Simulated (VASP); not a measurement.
# Ti (Im-3m) in VASP: density of states with PBEsol

Aim: the density of states of Ti with PBEsol.

All numbers are computed with VASP 6.6.1; they aren't measurements. Logs are shortened: lines on timing, memory, paths and dates and some standing lists are left out, and cuts for length are marked.

## Step 1: The structure

It takes space group Im-3m (No. 229, cubic). The conventional cell has a = 3.210 Å, b = 3.210 Å, c = 3.210 Å, α = 90.00°, β = 90.00°, γ = 90.00°. Around Ti (site symmetry m-3m) lie 8 Ti at 2.78 Å.

This isn't the form of Ti at room conditions, which is hcp.

## Step 2: Density of states, PBEsol

Contents of POSCAR:

```
Ti
1.0
   -1.6051160624      1.6051160624      1.6051160624
    1.6051160624     -1.6051160624      1.6051160624
    1.6051160624      1.6051160624     -1.6051160624
Ti
1
Direct
    0.0000000000      0.0000000000      0.0000000000
```

Contents of INCAR.step1:

```
SYSTEM = Ti
  PREC = Accurate
  ENCUT = 520
  EDIFF = 1E-6
  ISMEAR = 0
  SIGMA = 0.1
  LREAL = .FALSE.
  LASPH = .TRUE.
  NELM = 60
  ALGO = Normal
  ISIF = 2
  LWAVE = .FALSE.
  LCHARG = .TRUE.
  LMAXMIX = 4
  GGA = PS
  NBANDS = 12
```

Contents of KPOINTS.step1:

```
regular mesh
0
G
  18 18 18
  0 0 0
```

Contents of INCAR.step2:

```
SYSTEM = Ti
  PREC = Accurate
  ENCUT = 520
  EDIFF = 1E-6
  ISMEAR = -5
  SIGMA = 0.1
  LREAL = .FALSE.
  LASPH = .TRUE.
  NELM = 60
  ALGO = Normal
  ISIF = 2
  LWAVE = .FALSE.
  LCHARG = .FALSE.
  LMAXMIX = 4
  GGA = PS
  LORBIT = 10
  NEDOS = 2001
  ICHARG = 11
```

Contents of KPOINTS.step2:

```
regular mesh
0
G
  27 27 27
  0 0 0
```

Potentials or basis: VASP PAW PBE potentials, release 64 (Ti_sv).

Run with:

```console
> cat potpaw_PBE.64/Ti_sv/POTCAR > POTCAR
> cp INCAR.step1 INCAR
> cp KPOINTS.step1 KPOINTS
> mpirun -np 1 vasp_std > vasp.out
> cp INCAR.step2 INCAR
> cp KPOINTS.step2 KPOINTS
> mpirun -np 1 vasp_std > vasp.out
```

OUTCAR:

```text
SYSTEM = Ti
   PREC = Accurate
   ENCUT = 520
   EDIFF = 1E-6
   ISMEAR = -5
   LREAL = .FALSE.
   LASPH = .TRUE.
   NELM = 60
   ISIF = 2
   GGA = PS
   LORBIT = 10
   ICHARG = 11

 ion  position               nearest neighbor table
   1  0.000  0.000  0.000-

  LATTYP: Found a body centered cubic cell.
 ALAT       =     3.2102321248

  Lattice vectors:

 A1 = (  -1.6051160624,   1.6051160624,   1.6051160624)
 A2 = (   1.6051160624,  -1.6051160624,   1.6051160624)
 A3 = (   1.6051160624,   1.6051160624,  -1.6051160624)

Analysis of symmetry for initial positions (statically):
=====================================================================
 Subroutine PRICEL returns:
 Original cell was already a primitive cell.

 Routine SETGRP: Setting up the symmetry group for a
 body centered cubic supercell.

 Subroutine GETGRP returns: Found 48 space group operations
 (whereof 48 operations were pure point group operations)
 out of a pool of 48 trial point group operations.

The static configuration has the point symmetry O_h .

Analysis of symmetry for dynamics (positions and initial velocities):
=====================================================================
 Subroutine PRICEL returns:
 Original cell was already a primitive cell.

 Routine SETGRP: Setting up the symmetry group for a
 body centered cubic supercell.

 Subroutine GETGRP returns: Found 48 space group operations
 (whereof 48 operations were pure point group operations)
 out of a pool of 48 trial point group operations.

The dynamic configuration has the point symmetry O_h .

 Subroutine INISYM returns: Found 48 space group operations
 (whereof 48 operations are pure point group operations),
 and found     1 'primitive' translations

----------------------------------------------------------------------------------------

                                     Primitive cell

  volume of cell :      16.5417

  direct lattice vectors                    reciprocal lattice vectors
    -1.605116062  1.605116062  1.605116062     0.000000000  0.311503954  0.311503954
     1.605116062 -1.605116062  1.605116062     0.311503954  0.000000000  0.311503954
     1.605116062  1.605116062 -1.605116062     0.311503954  0.311503954  0.000000000

  length of vectors
     2.780142572  2.780142572  2.780142572     0.440533116  0.440533116  0.440533116

  position of ions in fractional coordinates (direct lattice)
     0.000000000  0.000000000  0.000000000

  ion indices of the primitive-cell ions
   primitive index   ion index
                 1           1

----------------------------------------------------------------------------------------

 KPOINTS: regular mesh

Automatic generation of k-mesh.
 Grid dimensions read from file:
 generate k-points for:   27   27   27

 Generating k-lattice:

  Cartesian coordinates                     Fractional coordinates (reciprocal lattice)
     0.000000000  0.011537183  0.011537183     0.037037037  0.000000000  0.000000000
     0.011537183  0.000000000  0.011537183     0.000000000  0.037037037  0.000000000
     0.011537183  0.011537183  0.000000000     0.000000000  0.000000000  0.037037037

  Length of vectors
     0.016316041  0.016316041  0.016316041

  Shift w.r.t. Gamma in fractional coordinates (k-lattice)
     0.000000000  0.000000000  0.000000000

 TETIRR: Found  23679 inequivalent tetrahedra from   118098

 Subroutine IBZKPT returns following result:
 ===========================================

 Found    560 irreducible k-points:

 Following reciprocal coordinates:
            Coordinates               Weight
  0.000000  0.000000  0.000000      1.000000
  0.037037  0.000000  0.000000     12.000000
  0.074074  0.000000  0.000000     12.000000
  0.111111  0.000000  0.000000     12.000000
  0.148148  0.000000  0.000000     12.000000
  0.185185  0.000000  0.000000     12.000000
[... 16 lines left out ...]
  0.333333  0.037037  0.000000     48.000000
  0.370370  0.037037  0.000000     48.000000
 [... further k-points ...]
   k-points           NKPTS =    560   k-points in BZ     NKDIM =    560   number of bands    NBANDS=     10
   number of dos      NEDOS =   2001   number of ions     NIONS =      1
   total plane-waves  NPLWV =  13824
   dimension x,y,z NGX =    24 NGY =   24 NGZ =   24
   dimension x,y,z NGXF=    48 NGYF=   48 NGZF=   48
   ions per type =               1
   NGX,Y,Z   is equivalent  to a cutoff of  14.35, 14.35, 14.35 a.u.
   NGXF,Y,Z  is equivalent  to a cutoff of  28.70, 28.70, 28.70 a.u.
 SYSTEM =  Ti
   PREC   = accura    normal or accurate (medium, high low for compatibility)
   ISTART =      0    job   : 0-new  1-cont  2-samecut
   ICHARG =     11    charge: 1-file 2-atom 10-const
   ISPIN  =      1    spin polarized calculation?
   LNONCOLLINEAR =      F non collinear calculations
   LSORBIT =      F    spin-orbit coupling
   LASPH  =      T    aspherical Exc in radial PAW
   ENCUT  =  520.0 eV  38.22 Ry    6.18 a.u.   5.17  5.17  5.17*2*pi/ulx,y,z
   NELM   =     60;   NELMIN=  2; NELMDL=  0     # of ELM steps
   EDIFF  = 0.1E-05   stopping-criterion for ELM
   LREAL  =      F    real-space projection
   EDIFFG = 0.1E-04   stopping-criterion for IOM
   NSW    =      0    number of steps for IOM
   IBRION =     -1    ionic relax: 0-MD 1-quasi-New 2-CG
   NFREE  =      0    steps in history (QN), initial steepest desc. (CG)
   ISIF   =      2    stress and relaxation
   ISYM   =      2    0-nonsym 1-usesym 2-fastsym
   POTIM  = 0.5000    time-step for ionic-motion
   TEBEG  =    0.0;   TEEND  =   0.0 temperature during run
   PSTRESS=    0.0 pullay stress
   NELECT =      12.0000    total number of electrons
   NUPDOWN=      -1.0000    fix difference up-down
   EMIN   =  10.00;   EMAX   =-10.00  energy-range for DOS
   EFERMI =   0.00;   METHOD = LEGACY
   ISMEAR =    -5;   SIGMA  =   0.10  broadening in eV -4-tet -1-fermi 0-gaus
   EFERMI_NEDOS =   21; number of points for ismear=-14 and -15
   IALGO  =     38    algorithm
   IMIX   =      4    mixing-type and parameters
     AMIX     =   0.40;   BMIX     =  1.00
     AMIX_MAG =   1.60;   BMIX_MAG =  1.00
  volume/ion in A,a.u.               =      16.54       111.63
  Fermi-wavevector in a.u.,A,eV,Ry     =   1.470987  2.779762 29.440320  2.163802
  Thomas-Fermi vector in A             =   2.586177
   LORBIT       =     10    0 simple, 1 ext, 2 COOP (PROOUT), +10 PAW based schemes
   GGA     = PS    functional components
   LHFCALC =     F    Hartree Fock is set to
   AEXX    =    0.0000 exact exchange contribution
   IVDW    =     0    specifies the selected vdW correction
   LEPSILON=     F    determine dielectric tensor
   LRPA    =     F    only Hartree local field effects (RPA)
 non-spin polarized calculation
 Fermi weights with tetrahedron method with Bloechl corrections
  energy-cutoff  :      520.00
  volume of cell :       16.54
 maximum number of plane-waves:       466
 NGX is ok and might be reduce to    24

 number of electron      12.0000000 magnetization

 Free energy of the ion-electron system (eV)
  ---------------------------------------------------
  ext. energy  EPLUGINS =         0.00000000
  ---------------------------------------------------
  free energy    TOTEN  =        -8.23592337 eV

  energy without entropy =       -8.23592337  energy(sigma->0) =       -8.23592337

 E-fermi :   8.4655     XC(G=0): -11.8666

 val. band max:        8.4863106950   @ k =  -0.4444   0.4815   0.1111
 cond. band min:       8.4541533294   @ k =  -0.3704  -0.4074   0.1481
 fundamental gap:     -0.0321573656
 Fermi energy:         8.4654713273

 k-point     1 :       0.0000    0.0000    0.0000
  band No.  band energies     occupation
      1     -47.7339      2.00000
      2     -23.6221      2.00000
      3     -23.6221      2.00000
      4     -23.6221      2.00000
      5       2.4155      2.00000
      6       9.4958      0.00000
      7       9.4958      0.00000
      8       9.4958      0.00000
      9      11.3778      0.00000
     10      11.3778      0.00000

 k-point     2 :       0.0370    0.0000    0.0000
  band No.  band energies     occupation
      1     -47.7317      2.00000
      2     -23.6333      2.00000
      3     -23.6255      2.00000
      4     -23.6221      2.00000
      5       2.4652      2.00000
      6       9.4723      0.00000
      7       9.4901      0.00000
      8       9.5326      0.00000
      9      11.3488      0.00000
     10      11.3790      0.00000

 k-point     3 :       0.0741    0.0000    0.0000
  band No.  band energies     occupation
      1     -47.7253      2.00000
      2     -23.6665      2.00000
      3     -23.6355      2.00000
      4     -23.6224      2.00000
      5       2.6122      2.00000
      6       9.4038      0.00000
      7       9.4689      0.00000
      8       9.6420      0.00000
      9      11.2713      0.00000
     10      11.3832      0.00000

 k-point     4 :       0.1111    0.0000    0.0000
  band No.  band energies     occupation
      1     -47.7150      2.00000
      2     -23.7195      2.00000
      3     -23.6517      2.00000
      4     -23.6228      2.00000
      5       2.8518      2.00000
      6       9.2959      0.00000
      7       9.4212      0.00000
      8       9.8213      0.00000
      9      11.1713      0.00000
     10      11.3917      0.00000
[... 222 lines left out ...]
 k-point    22 :       0.2963    0.0370    0.0000
  band No.  band energies     occupation
      1     -47.6195      2.00000
      2     -24.1871      2.00000
      3     -23.7979      2.00000
      4     -23.6307      2.00000
      5       5.1714      2.00000
      6       8.4145      1.75069
      7       8.7853      0.00000
      8      11.1648      0.00000
      9      11.5947      0.00000
     10      11.7653      0.00000

 k-point    23 :       0.3333    0.0370    0.0000
  band No.  band energies     occupation
      1     -47.6031      2.00000
      2     -24.2641      2.00000
      3     -23.8233      2.00000
      4     -23.6313      2.00000
      5       5.5107      2.00000
      6       8.2786      2.01576
      7       8.8691      0.00000
      8      11.2467      0.00000
      9      11.6451      0.00000
     10      12.1668      0.00000

 k-point    24 :       0.3704    0.0370    0.0000
  band No.  band energies     occupation
      1     -47.5893      2.00000
      2     -24.3283      2.00000
      3     -23.8445      2.00000
      4     -23.6319      2.00000
      5       5.7346      2.00000
      6       8.1674      2.00000
      7       9.0797      0.00000
      8      11.3136      0.00000
      9      11.6949      0.00000
     10      12.5303      0.00000

 [... further k-points ...]
[... 5 lines left out ...]
  --------------------------------------------------------------------------------------
  -------------------------------------------------------------------------------------
  Total       -0.0243870     -0.0243870     -0.0243870     -0.0000000      0.0000000     -0.0000000
  in kB       -2.3620484     -2.3620484     -2.3620484     -0.0000000      0.0000000     -0.0000000
  external PRESSURE =      -2.3620484 kB  Pullay stress =       0.0000000 kB

 VOLUME and BASIS-vectors are now :
 -----------------------------------------------------------------------------
  energy-cutoff  :      520.00
  volume of cell :       16.54
      direct lattice vectors                 reciprocal lattice vectors
    -1.605116062  1.605116062  1.605116062     0.000000000  0.311503954  0.311503954
     1.605116062 -1.605116062  1.605116062     0.311503954  0.000000000  0.311503954
     1.605116062  1.605116062 -1.605116062     0.311503954  0.311503954  0.000000000

 POSITION                                       TOTAL-FORCE (eV/Angst)
 -----------------------------------------------------------------------------------
      0.00000      0.00000      0.00000         0.000000      0.000000      0.000000
 -----------------------------------------------------------------------------------
    total drift:                               -0.000000      0.000000     -0.000000

  FREE ENERGIE OF THE ION-ELECTRON SYSTEM (eV)
  ---------------------------------------------------
  free  energy   TOTEN  =        -8.2359233709 eV

  energy  without entropy=       -8.2359233709  energy(sigma->0) =       -8.23592337

 total charge

# of ion       s       p       d       tot
------------------------------------------
    1        2.254   6.119   1.956  10.329
```

Run time: 70 s. Hardware: 1 thread of Intel Xeon 6975P-C, shared host; peak memory 0.24 GiB.

Results:

| Item | Value |
| --- | --- |
| Valence electrons inside the program's atomic spheres | Ti 10.33 |

Levels at points of the mesh, in eV from the Fermi level:
```tsv
k point	band 2	band 3	band 4	band 5	band 6	band 7	band 8	band 9	band 10
(0.00, 0.00, 0.00)	-32.09	-32.09	-32.09	-6.05	1.03	1.03	1.03	2.91	2.91
```

States per cell in windows of 0.5 eV (zero at the Fermi level; states under -8 eV left out):
| from (eV) | total | Ti1_d | Ti1_p | Ti1_s |
| --- | --- | --- | --- | --- |
| -8.0 | 0.00 | 0.00 | 0.00 | 0.00 |
| -7.5 | 0.00 | 0.00 | 0.00 | 0.00 |
| -7.0 | 0.00 | 0.00 | 0.00 | 0.00 |
| -6.5 | 0.00 | 0.00 | 0.00 | 0.00 |
| -6.0 | 0.02 | 0.00 | 0.00 | 0.01 |
| -5.5 | 0.04 | 0.00 | 0.00 | 0.01 |
| -5.0 | 0.06 | 0.00 | 0.00 | 0.02 |
| -4.5 | 0.08 | 0.00 | 0.00 | 0.02 |
| -4.0 | 0.10 | 0.01 | 0.01 | 0.03 |
| -3.5 | 0.14 | 0.02 | 0.01 | 0.03 |
| -3.0 | 0.23 | 0.06 | 0.02 | 0.04 |
| -2.5 | 0.45 | 0.17 | 0.02 | 0.05 |
| -2.0 | 0.68 | 0.33 | 0.03 | 0.04 |
| -1.5 | 0.40 | 0.22 | 0.02 | 0.01 |
| -1.0 | 0.66 | 0.41 | 0.04 | 0.00 |
| -0.5 | 1.16 | 0.76 | 0.06 | 0.00 |
| 0.0 | 1.08 | 0.69 | 0.07 | 0.01 |
| 0.5 | 0.63 | 0.44 | 0.03 | 0.00 |
| 1.0 | 0.18 | 0.13 | 0.01 | 0.00 |
| 1.5 | 0.32 | 0.26 | 0.01 | 0.00 |
| 2.0 | 0.73 | 0.62 | 0.01 | 0.00 |
| 2.5 | 1.15 | 1.02 | 0.01 | 0.00 |
| 3.0 | 1.66 | 1.52 | 0.01 | 0.01 |
| 3.5 | 0.70 | 0.61 | 0.02 | 0.01 |
| 4.0 | 0.42 | 0.36 | 0.01 | 0.01 |
| 4.5 | 0.24 | 0.19 | 0.02 | 0.01 |
| 5.0 | 0.21 | 0.15 | 0.02 | 0.01 |
| 5.5 | 0.19 | 0.12 | 0.02 | 0.01 |
| 6.0 | 0.16 | 0.10 | 0.03 | 0.01 |
| 6.5 | 0.14 | 0.07 | 0.02 | 0.00 |
| 7.0 | 0.11 | 0.05 | 0.02 | 0.00 |
| 7.5 | 0.08 | 0.03 | 0.02 | 0.00 |

Caveat: the PAW data sets were made with another functional, which shifts forces and pressure a little; tetrahedron occupations give inexact forces and stress in metals.
